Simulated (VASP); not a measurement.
# Si (Ia-3) in VASP: further runs, part 2 of 2

VASP 6.6.1. Earlier steps stand in the parts before.

**4. Single point, PBE**

INCAR reads:

```
PREC     = Accurate       # precision mode
ENCUT    = 520            # plane-wave cutoff, eV
EDIFF    = 1E-6           # SCF threshold, eV
ISMEAR   = 0              # smearing method
SIGMA    = 0.01           # smearing width, eV
LREAL    = False          # projectors in reciprocal space
LASPH    = True           # aspherical terms in the spheres
NELM     = 80             # most SCF steps
ALGO     = Normal         # electronic algorithm
ISIF     = 2              # what is computed and relaxed
LWAVE    = False          # write WAVECAR
LCHARG   = False          # write CHGCAR
GGA      = PE             # functional
NBANDS   = 26             # bands
```

KPOINTS reads:

```
regular mesh
0
Gamma
  8 8 8
```

POSCAR reads:

```
Si
1.0
   -3.3109000000      3.3109000000      3.3109000000
    3.3109000000     -3.3109000000      3.3109000000
    3.3109000000      3.3109000000     -3.3109000000
Si
8
Direct
    0.2060000000      0.2060000000      0.2060000000
    0.5000000000      0.0000000000      0.2940000000
    0.2940000000      0.5000000000      0.0000000000
    0.0000000000      0.2940000000      0.5000000000
    0.7940000000      0.7940000000      0.7940000000
    0.5000000000      0.0000000000      0.7060000000
    0.7060000000      0.5000000000      0.0000000000
    0.0000000000      0.7060000000      0.5000000000
```

Potentials or basis: VASP PAW PBE potentials, release 64 (Si).

Launch:

```
$ cat potpaw_PBE.64/Si/POTCAR > POTCAR
$ mpirun -np 1 vasp_std > vasp.out
```

OUTCAR:

```text
PREC = Accurate
   ENCUT = 520
   EDIFF = 1E-6
   ISMEAR = 0
   LREAL = False
   LASPH = True
   NELM = 80
   ISIF = 2
   GGA = PE

 ion  position               nearest neighbor table
   1  0.206  0.206  0.206-   5 2.36   3 2.38   4 2.38   2 2.38
   2  0.500  0.000  0.294-   6 2.36   4 2.38   1 2.38   3 2.38
   3  0.294  0.500  0.000-   7 2.36   2 2.38   1 2.38   4 2.38
   4  0.000  0.294  0.500-   8 2.36   2 2.38   1 2.38   3 2.38
   5  0.794  0.794  0.794-   1 2.36   6 2.38   7 2.38   8 2.38
   6  0.500  0.000  0.706-   2 2.36   8 2.38   7 2.38   5 2.38
   7  0.706  0.500  0.000-   3 2.36   5 2.38   8 2.38   6 2.38
   8  0.000  0.706  0.500-   4 2.36   6 2.38   5 2.38   7 2.38

  LATTYP: Found a body centered cubic cell.
 ALAT       =     6.6218000000

  Lattice vectors:

 A1 = (  -3.3109000000,   3.3109000000,   3.3109000000)
 A2 = (   3.3109000000,  -3.3109000000,   3.3109000000)
[... 186 lines left out ...]
  ---------------------------------------------------
  free energy    TOTEN  =       -42.11175248 eV

  energy without entropy =      -42.11166954  energy(sigma->0) =      -42.11171101

 E-fermi :   7.2083     XC(G=0): -10.0009

 val. band max:        7.1810162798   @ k =   0.5000   0.5000   0.3750
 cond. band min:       7.2151241668   @ k =   0.5000   0.5000   0.3750
 fundamental gap:      0.0341078871
 Fermi energy:         7.2082842750

 k-point     1 :       0.0000    0.0000    0.0000
  band No.  band energies     occupation
      1      -5.5416      2.00000
      2      -1.1984      2.00000
      3      -0.7423      2.00000
      4      -0.7423      2.00000
      5      -0.7423      2.00000
      6       0.7067      2.00000
[... 685 lines left out ...]
     25      11.1946      0.00000
     26      11.7851      0.00000

 [... further k-points ...]
[... 5 lines left out ...]
  --------------------------------------------------------------------------------------
  -------------------------------------------------------------------------------------
  Total        0.8055636      0.8055636      0.8055636      0.0000000     -0.0000000      0.0000000
  in kB        8.8902148      8.8902148      8.8902148      0.0000000     -0.0000000      0.0000000
  external PRESSURE =       8.8902148 kB  Pullay stress =       0.0000000 kB

 VOLUME and BASIS-vectors are now :
 -----------------------------------------------------------------------------
  energy-cutoff  :      520.00
  volume of cell :      145.18
      direct lattice vectors                 reciprocal lattice vectors
    -3.310900000  3.310900000  3.310900000     0.000000000  0.151016340  0.151016340
     3.310900000 -3.310900000  3.310900000     0.151016340  0.000000000  0.151016340
     3.310900000  3.310900000 -3.310900000     0.151016340  0.151016340  0.000000000

 POSITION                                       TOTAL-FORCE (eV/Angst)
 -----------------------------------------------------------------------------------
      0.68205      0.68205      0.68205        -0.113803     -0.113803     -0.113803
     -0.68205      2.62885      0.68205         0.113803      0.113803     -0.113803
      0.68205     -0.68205      2.62885        -0.113803      0.113803      0.113803
      2.62885      0.68205     -0.68205         0.113803     -0.113803      0.113803
      2.62885      2.62885      2.62885         0.113803      0.113803      0.113803
      0.68205      3.99295     -0.68205        -0.113803     -0.113803      0.113803
     -0.68205      0.68205      3.99295         0.113803     -0.113803     -0.113803
      3.99295     -0.68205      0.68205        -0.113803      0.113803     -0.113803
 -----------------------------------------------------------------------------------
    total drift:                               -0.000000     -0.000000      0.000000

  FREE ENERGIE OF THE ION-ELECTRON SYSTEM (eV)
  ---------------------------------------------------
  free  energy   TOTEN  =       -42.1117524836 eV

  energy  without entropy=      -42.1116695419  energy(sigma->0) =      -42.11171101
```

OSZICAR:

```text
N       E                     dE             d eps       ncg     rms          rms(c)
DAV:   1     0.583806849766E+02    0.58381E+02   -0.12105E+04  1820   0.102E+03
DAV:   2    -0.379134115440E+02   -0.96294E+02   -0.87992E+02  2274   0.145E+02
DAV:   3    -0.426448150040E+02   -0.47314E+01   -0.45981E+01  2452   0.286E+01
DAV:   4    -0.427179698075E+02   -0.73155E-01   -0.72921E-01  2256   0.437E+00
DAV:   5    -0.427192519481E+02   -0.12821E-02   -0.12810E-02  2414   0.536E-01    0.938E+00
DAV:   6    -0.422541592846E+02    0.46509E+00   -0.31743E-01  2270   0.239E+00    0.558E+00
DAV:   7    -0.421157817628E+02    0.13838E+00   -0.42695E-01  2298   0.271E+00    0.670E-01
DAV:   8    -0.421116210903E+02    0.41607E-02   -0.64293E-02  2150   0.120E+00    0.338E-01
DAV:   9    -0.421119462983E+02   -0.32521E-03   -0.24827E-03  2284   0.276E-01    0.165E-01
DAV:  10    -0.421117803499E+02    0.16595E-03   -0.34845E-04  2274   0.920E-02    0.605E-02
DAV:  11    -0.421117535737E+02    0.26776E-04   -0.19994E-04  2268   0.601E-02    0.274E-02
DAV:  12    -0.421117532291E+02    0.34457E-06   -0.26789E-05  2140   0.243E-02    0.169E-02
DAV:  13    -0.421117524836E+02    0.74555E-06   -0.10648E-06  1306   0.507E-03
   1 F= -.42111752E+02 E0= -.42111711E+02  d E =-.829417E-04
```

stdout:

```text
POSCAR found type information on POSCAR Si
 POSCAR found :  1 types and       8 ions
 scaLAPACK will be used
 LDA part: xc-table for (Slater+PW92), standard interpolation
 POSCAR, INCAR and KPOINTS ok, starting setup
 FFT: planning ... GRIDC
 FFT: planning ... GRID_SOFT
 FFT: planning ... GRID
 WAVECAR not read
 entering main loop
```

Wall time 92 s (1 thread of Intel Xeon 6975P-C (Granite Rapids), shared host); peak memory 0.34 GiB.

What came out:

```yaml
Free_energy: -42.1118 eV
Pressure: 0.9 GPa
Largest_force: 0.197 eV/Å
Band_gap_on_the_k_mesh: zero (bands 16 and 17 overlap by 0.21 eV)
```

Forces in eV/Å, atoms in the order of the input:
```
Si  -0.114 -0.114 -0.114
Si   0.114  0.114 -0.114
Si  -0.114  0.114  0.114
Si   0.114 -0.114  0.114
Si   0.114  0.114  0.114
Si  -0.114 -0.114  0.114
Si   0.114 -0.114 -0.114
Si  -0.114  0.114 -0.114
```

Levels at points of the mesh, in eV from the Fermi level:
| k point | band 13 | band 14 | band 15 | band 16 | band 17 | band 18 | band 19 | band 20 |
| --- | --- | --- | --- | --- | --- | --- | --- | --- |
| (0.00, 0.00, 0.00) | -4.16 | -1.52 | -1.52 | -0.81 | 1.73 | 1.73 | 1.73 | 3.73 |
| (0.50, 0.00, 0.00) | -2.13 | -2.13 | -1.34 | -1.34 | 0.34 | 0.34 | 1.99 | 1.99 |
| (0.50, 0.50, 0.50) | -2.67 | -0.72 | 0.21 | 0.21 | 0.21 | 2.83 | 2.83 | 2.83 |

Caveat: semilocal functionals underestimate gaps, so a narrow gap can read as zero.

**5. Single point, PBE**

INCAR reads:

```
ALGO = Normal
EDIFF = 1E-7
ENCUT = 520
GGA = PE
ISIF = 2
ISMEAR = 0
LASPH = T
LCHARG = T
LELF = T
LREAL = F
LVHAR = T
LWAVE = F
NBANDS = 26
NELM = 100
PREC = Accurate
SIGMA = 0.02
```

KPOINTS reads:

```
k-points
0
Gamma
  8 8 8
```

POSCAR is that of step 4.

Launch:

```
$ cat potpaw_PBE.64/Si/POTCAR > POTCAR
$ mpirun -np 1 vasp_std > vasp.out
```

Run time: 1.8 min. Hardware: 1 thread of Intel Xeon 6975P-C (Granite Rapids), shared host; peak memory 0.35 GiB.

The run converged. Its results:

```yaml
Free_energy: -42.1119 eV
Pressure: 0.9 GPa
Largest_force: 0.196 eV/Å
Band_gap_on_the_k_mesh: zero (bands 16 and 17 overlap by 0.21 eV)
```

Forces in eV/Å, atoms in the order of the input:
```
Si  -0.113 -0.113 -0.113
Si   0.113  0.113 -0.113
Si  -0.113  0.113  0.113
Si   0.113 -0.113  0.113
Si   0.113  0.113  0.113
Si  -0.113 -0.113  0.113
Si   0.113 -0.113 -0.113
Si  -0.113  0.113 -0.113
```

Levels at points of the mesh, in eV from the Fermi level:
| k point | band 12 | band 13 | band 14 | band 15 | band 16 | band 17 | band 18 | band 19 | band 20 | band 21 |
| --- | --- | --- | --- | --- | --- | --- | --- | --- | --- | --- |
| (0.00, 0.00, 0.00) | -4.16 | -4.16 | -1.52 | -1.52 | -0.80 | 1.74 | 1.74 | 1.74 | 3.73 | 3.73 |
| (0.50, 0.00, 0.00) | -2.67 | -2.12 | -2.12 | -1.33 | -1.33 | 0.35 | 0.35 | 1.99 | 1.99 | 2.15 |
| (0.50, 0.50, 0.50) | -2.67 | -2.67 | -0.72 | 0.22 | 0.22 | 0.22 | 2.84 | 2.84 | 2.84 | 2.84 |

Caveat: semilocal functionals underestimate gaps, so a narrow gap can read as zero.

**6. Summary**

```csv
k mesh,smearing,gap on the mesh (eV),pressure (GPa),largest force (eV/Å)
6 × 6 × 6,gaussian 0.1 eV,none,0.9,0.21
8 × 8 × 8,gaussian 0.1 eV,none,0.9,0.18
8 × 8 × 8,gaussian 0.01 eV,none,0.9,0.20
8 × 8 × 8,gaussian 0.02 eV,none,0.9,0.20
```

Alike in all rows: task single point; level PBE; potentials or basis VASP PAW PBE potentials, release 64 (Si); no spin polarisation; cell as given; cutoff (eV) 520.

Caveats: semilocal functionals underestimate gaps, so a narrow gap can read as zero.

Total energies depend on the potentials used, so only differences within one code and one set of settings carry meaning.
